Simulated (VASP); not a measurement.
# CeIn5Ir (P4/mmm) in VASP: electric field gradients with PBEsol

Aim: the electric field gradients of CeIn5Ir with PBEsol.

All numbers are computed with VASP 6.6.1; they aren't measurements. Logs are shortened: lines on timing, memory, paths and dates and some standing lists are left out, and cuts for length are marked.

**1. The cell of the first run**

The structure is tetragonal, space group P4/mmm (No. 123). The conventional cell has a = 4.704 Å, b = 4.704 Å, c = 7.518 Å, α = 90.00°, β = 90.00°, γ = 90.00°. Within 4.3 Å of Ce (site symmetry 4/mmm) lie 12 In at 3.28 to 3.33 Å and 2 Ir at 3.76 Å. In (site symmetry 2mm) has 2 Ir at 2.78 Å and 7 In at 2.95 to 3.33 Å and 2 Ce at 3.28 Å within 3.7 Å. In (site symmetry 4/mmm) has 8 In at 3.28 Å and 4 Ce at 3.33 Å within 4.3 Å. Ir (site symmetry 4/mmm) has 8 In at 2.78 Å and 2 Ce at 3.76 Å within 3.8 Å.

**2. Electric field gradients, PBEsol, collinear spin, ferromagnetic start**

INCAR

```
PREC = Accurate ; ENCUT = 400
EDIFF = 1E-8 ; ISMEAR = -1
SIGMA = 0.05 ; LREAL = F
LASPH = T ; NELM = 200
ALGO = Normal ; ISIF = 2
LWAVE = F ; LCHARG = F
ISPIN = 2 ; MAGMOM = 1 0 0 0 0 0 0
LORBIT = 11 ; LMAXMIX = 6
GGA = PS ; LEFG = T
NBANDS = 56 ; GGA_COMPAT = F
```

KPOINTS

```
regular mesh
0
Gamma
  7 7 5
```

POSCAR

```
CeIn5Ir
1.0
    4.7036781800      0.0000000000      0.0000000000
    0.0000000000      4.7036781800      0.0000000000
    0.0000000000      0.0000000000      7.5178651100
Ce In Ir
1 5 1
Direct
    0.0000000000      0.0000000000      0.0000000000
    0.5000000000      0.0000000000      0.6961625900
    0.0000000000      0.5000000000      0.6961625900
    0.5000000000      0.5000000000      0.0000000000
    0.0000000000      0.5000000000      0.3038374100
    0.5000000000      0.0000000000      0.3038374100
    0.0000000000      0.0000000000      0.5000000000
```

Potentials or basis: VASP PAW PBE potentials, release 64 (Ce, In_d, Ir).

Started as:

```sh
> cat potpaw_PBE.64/Ce/POTCAR potpaw_PBE.64/In_d/POTCAR potpaw_PBE.64/Ir/POTCAR > POTCAR
> mpirun -np 1 vasp_std > vasp.out
```

OUTCAR:

```text
PREC = Accurate
   ENCUT = 400
   EDIFF = 1E-8
   ISMEAR = -1
   LREAL = F
   LASPH = T
   NELM = 200
   ISIF = 2
   ISPIN = 2
   LORBIT = 11
   GGA = PS

 ion  position               nearest neighbor table
   1  0.000  0.000  0.000-   2 3.28   3 3.28   5 3.28   6 3.28   3 3.28   5 3.28   2 3.28   6 3.28
                             4 3.33   4 3.33   4 3.33   4 3.33
   2  0.500  0.000  0.696-   7 2.78   7 2.78   6 2.95   4 3.28   4 3.28   1 3.28   1 3.28   3 3.33
                             3 3.33   3 3.33   3 3.33
   3  0.000  0.500  0.696-   7 2.78   7 2.78   5 2.95   4 3.28   1 3.28   1 3.28   4 3.28   2 3.33
                             2 3.33   2 3.33   2 3.33
   4  0.500  0.500  0.000-   2 3.28   3 3.28   5 3.28   6 3.28   2 3.28   6 3.28   3 3.28   5 3.28
                             1 3.33   1 3.33   1 3.33   1 3.33
   5  0.000  0.500  0.304-   7 2.78   7 2.78   3 2.95   1 3.28   1 3.28   4 3.28   4 3.28   6 3.33
                             6 3.33   6 3.33   6 3.33
   6  0.500  0.000  0.304-   7 2.78   7 2.78   2 2.95   1 3.28   4 3.28   1 3.28   4 3.28   5 3.33
                             5 3.33   5 3.33   5 3.33
   7  0.000  0.000  0.500-   2 2.78   3 2.78   5 2.78   6 2.78   3 2.78   5 2.78   2 2.78   6 2.78

  LATTYP: Found a simple tetragonal cell.
 ALAT       =     4.7036781800
 C/A-ratio  =     1.5982949561

  Lattice vectors:

 A1 = (   4.7036781800,   0.0000000000,   0.0000000000)
 A2 = (   0.0000000000,   4.7036781800,   0.0000000000)
 A3 = (   0.0000000000,   0.0000000000,   7.5178651100)

Analysis of symmetry for initial positions (statically):
=====================================================================
 Subroutine PRICEL returns:
 Original cell was already a primitive cell.

 Routine SETGRP: Setting up the symmetry group for a
 simple tetragonal supercell.

 Subroutine GETGRP returns: Found 16 space group operations
 (whereof 16 operations were pure point group operations)
 out of a pool of 16 trial point group operations.

The static configuration has the point symmetry D_4h.

Analysis of symmetry for dynamics (positions and initial velocities):
=====================================================================
 Subroutine PRICEL returns:
 Original cell was already a primitive cell.

 Routine SETGRP: Setting up the symmetry group for a
 simple tetragonal supercell.

 Subroutine GETGRP returns: Found 16 space group operations
 (whereof 16 operations were pure point group operations)
 out of a pool of 16 trial point group operations.

The dynamic configuration has the point symmetry D_4h.

Analysis of structural, dynamic, and magnetic symmetry:
=====================================================================
 Subroutine PRICEL returns:
 Original cell was already a primitive cell.

 Routine SETGRP: Setting up the symmetry group for a
 simple tetragonal supercell.

 Subroutine GETGRP returns: Found 16 space group operations
 (whereof 16 operations were pure point group operations)
 out of a pool of 16 trial point group operations.

The overall configuration has the point symmetry D_4h.

 Subroutine INISYM returns: Found 16 space group operations
 (whereof 16 operations are pure point group operations),
 and found     1 'primitive' translations

----------------------------------------------------------------------------------------

                                     Primitive cell

  volume of cell :     166.3297

  direct lattice vectors                    reciprocal lattice vectors
     4.703678180  0.000000000  0.000000000     0.212599579  0.000000000  0.000000000
     0.000000000  4.703678180  0.000000000     0.000000000  0.212599579  0.000000000
     0.000000000  0.000000000  7.517865110     0.000000000  0.000000000  0.133016486

  length of vectors
     4.703678180  4.703678180  7.517865110     0.212599579  0.212599579  0.133016486

  position of ions in fractional coordinates (direct lattice)
     0.000000000  0.000000000  0.000000000
     0.500000000  0.000000000  0.696162590
     0.000000000  0.500000000  0.696162590
[... 128 lines left out ...]
  ext. energy  EPLUGINS =         0.00000000
  ---------------------------------------------------
  free energy    TOTEN  =       -34.11813227 eV

  energy without entropy =      -34.06405361  energy(sigma->0) =      -34.09109294

 E-fermi :   8.0121     XC(G=0): -10.9832

 val. band max:        8.0113324855   @ k =   0.4286   0.1429   0.2000
 cond. band min:       8.0140523304   @ k =   0.2857   0.0000   0.0000
 fundamental gap:      0.0027198449
 Fermi energy:         8.0121038940

 spin component 1

 k-point     1 :       0.0000    0.0000    0.0000
  band No.  band energies     occupation
      1     -26.6924      1.00000
      2      -9.6084      1.00000
      3      -9.5223      1.00000
      4      -9.5223      1.00000
      5      -6.6126      1.00000
      6      -6.5440      1.00000
[... 1381 lines left out ...]
     54      10.6321      0.00000
     55      11.1151      0.00000

 [... further k-points ...]

 spin component 2

 k-point     1 :       0.0000    0.0000    0.0000
  band No.  band energies     occupation
      1     -26.3973      1.00000
      2      -9.3887      1.00000
      3      -9.2875      1.00000
      4      -9.2875      1.00000
      5      -6.6106      1.00000
      6      -6.5427      1.00000
[... 1381 lines left out ...]
     54      10.6620      0.00000
     55      11.1992      0.00000

 [... further k-points ...]

 [bands above 55 left out]

------------------------ aborting loop because EDIFF is reached ----------------------------------------

  FORCE on cell =-STRESS in cart. coord.  units (eV):
  Direction    XX          YY          ZZ          XY          YZ          ZX
  --------------------------------------------------------------------------------------
  -------------------------------------------------------------------------------------
  Total       -3.0631708     -3.0631708     -3.1798075      0.0000000      0.0000000      0.0000000
  in kB      -29.5061176    -29.5061176    -30.6296248      0.0000000      0.0000000      0.0000000
  external PRESSURE =     -29.8806200 kB  Pullay stress =       0.0000000 kB

 VOLUME and BASIS-vectors are now :
 -----------------------------------------------------------------------------
  energy-cutoff  :      400.00
  volume of cell :      166.33
      direct lattice vectors                 reciprocal lattice vectors
     4.703678180  0.000000000  0.000000000     0.212599579  0.000000000  0.000000000
     0.000000000  4.703678180  0.000000000     0.000000000  0.212599579  0.000000000
     0.000000000  0.000000000  7.517865110     0.000000000  0.000000000  0.133016486

 POSITION                                       TOTAL-FORCE (eV/Angst)
 -----------------------------------------------------------------------------------
      0.00000      0.00000      0.00000        -0.000000      0.000000      0.000000
      2.35184      0.00000      5.23366         0.000000     -0.000000      0.084075
      0.00000      2.35184      5.23366        -0.000000      0.000000      0.084075
      2.35184      2.35184      0.00000        -0.000000      0.000000      0.000000
      0.00000      2.35184      2.28421        -0.000000      0.000000     -0.084075
      2.35184      0.00000      2.28421        -0.000000     -0.000000     -0.084075
      0.00000      0.00000      3.75893        -0.000000      0.000000      0.000000
 -----------------------------------------------------------------------------------
    total drift:                                0.000000     -0.000000     -0.000000

  FREE ENERGIE OF THE ION-ELECTRON SYSTEM (eV)
  ---------------------------------------------------
  free  energy   TOTEN  =       -34.1181322662 eV

  energy  without entropy=      -34.0640536097  energy(sigma->0) =      -34.09109294

 Electric field gradients (V/A^2)
---------------------------------------------------------------------
 ion       V_xx      V_yy      V_zz      V_xy      V_xz      V_yz
---------------------------------------------------------------------
   1       3.607     3.607    -7.215     0.000    -0.000     0.000
   2    -144.729   214.501   -69.772    -0.000    -0.000     0.000
   3     214.501  -144.729   -69.772     0.000    -0.000    -0.000
   4     -43.503   -43.503    87.005     0.000    -0.000    -0.000
   5     214.501  -144.729   -69.772     0.000     0.000    -0.000
   6    -144.729   214.501   -69.772    -0.000    -0.000    -0.000
   7      -2.786    -2.786     5.573    -0.000    -0.000    -0.000
---------------------------------------------------------------------

 Electric field gradients after diagonalization (V/A^2)
 (convention: |V_zz| > |V_xx| > |V_yy|)
----------------------------------------------------------------------
 ion       V_xx      V_yy      V_zz     asymmetry (V_yy - V_xx)/ V_zz
----------------------------------------------------------------------
   1       3.607     3.607    -7.215       0.000
   2    -144.729   -69.772   214.501       0.349
   3    -144.729   -69.772   214.501       0.349
   4     -43.503   -43.503    87.005       0.000
   5    -144.729   -69.772   214.501       0.349
   6    -144.729   -69.772   214.501       0.349
   7      -2.786    -2.786     5.573       0.000
----------------------------------------------------------------------

           NMR quadrupolar parameters

 Cq : quadrupolar parameter    Cq=e*Q*V_zz/h
 eta: asymmetry parameters     (V_yy - V_xx)/ V_zz
 Q  : nuclear electric quadrupole moment in mb (millibarn)
----------------------------------------------------------------------
 ion       Cq(MHz)       eta       Q (mb)
----------------------------------------------------------------------
   1      -0.017       0.000       1.000
   2       0.519       0.349       1.000
   3       0.519       0.349       1.000
   4       0.210       0.000       1.000
   5       0.519       0.349       1.000
   6       0.519       0.349       1.000
   7       0.013       0.000       1.000
----------------------------------------------------------------------

 total charge

# of ion       s       p       d       f       tot
--------------------------------------------------
    1        1.990   5.674   0.916   1.028   9.609
    2        0.897   0.695   9.868   0.000  11.459
    3        0.897   0.695   9.868   0.000  11.459
    4        0.913   0.676   9.842   0.000  11.431
    5        0.897   0.695   9.868   0.000  11.459
    6        0.897   0.695   9.868   0.000  11.459
    7        0.601   0.498   7.147   0.000   8.247
--------------------------------------------------
tot          7.093   9.627  57.376   1.028  75.124

 magnetization (x)

# of ion       s       p       d       f       tot
--------------------------------------------------
    1       -0.001  -0.001   0.021   0.593   0.612
    2       -0.001   0.007   0.000   0.000   0.006
    3       -0.001   0.007   0.000   0.000   0.006
    4       -0.001   0.009   0.001   0.000   0.009
    5       -0.001   0.007   0.000   0.000   0.006
    6       -0.001   0.007   0.000   0.000   0.006
    7       -0.002   0.006  -0.013   0.000  -0.010
--------------------------------------------------
tot         -0.007   0.041   0.010   0.593   0.637
```

Run time: 17 min. Hardware: 1 thread of Intel Xeon 8259CL, shared host; peak memory 0.46 GiB.

What came out:

* Free energy: -34.1181 eV
* Pressure: -3.0 GPa
* Largest force: 0.084 eV/Å
* Net moment: 0.73 μB per cell
* Site moments: Ce +0.61; In +0.01; Ir -0.01 μB
* Largest electric field gradient by atom: Ce -7.2; In +214.5, +87.0 (each value once); Ir +5.6 V/Å²
* Valence electrons inside the program's atomic spheres: Ce 9.61; In 11.46, 11.43 (each value once); Ir 8.25

Forces in eV/Å, atoms in the order of the input:
```
Ce   0.000  0.000  0.000
In   0.000  0.000  0.084
In   0.000  0.000  0.084
In   0.000  0.000  0.000
In   0.000  0.000 -0.084
In   0.000  0.000 -0.084
Ir   0.000  0.000  0.000
```

Levels at points of the mesh, in eV from the Fermi level:
Spin up:
```tsv
k point	band 40	band 41	band 42	band 43	band 44	band 45	band 46	band 47
(0.00, 0.00, 0.00)	-1.55	-1.19	0.05	0.05	0.09	0.38	0.54	0.54
```
Spin down:
```csv
k point,band 39,band 40,band 41,band 42,band 43,band 44,band 45,band 46
"(0.00, 0.00, 0.00)",-1.52,-1.52,-1.07,0.43,0.43,0.44,0.67,0.81
```

Electric field gradients, principal values (V/Å²):
```csv
atom,least,middle,greatest (by size)
1 Ce,3.607,3.607,-7.215
2 In,-69.772,-144.729,214.501
3 In,-69.772,-144.729,214.501
4 In,-43.503,-43.503,87.005
5 In,-69.772,-144.729,214.501
6 In,-69.772,-144.729,214.501
7 Ir,-2.786,-2.786,5.573
```

Caveat: the magnetic or orbital state may not be the lowest; without QUAD_EFG the Cq values of the log hold for a quadrupole moment of 1 mb, not for the nuclei; the PAW data sets were made with another functional, which shifts forces and pressure a little; spin-orbit coupling is left out, which moves the levels of the heavy elements; semilocal functionals describe open f shells poorly, which spoils levels, moments and volumes. The state reached can hang on the start; a lower one may exist.
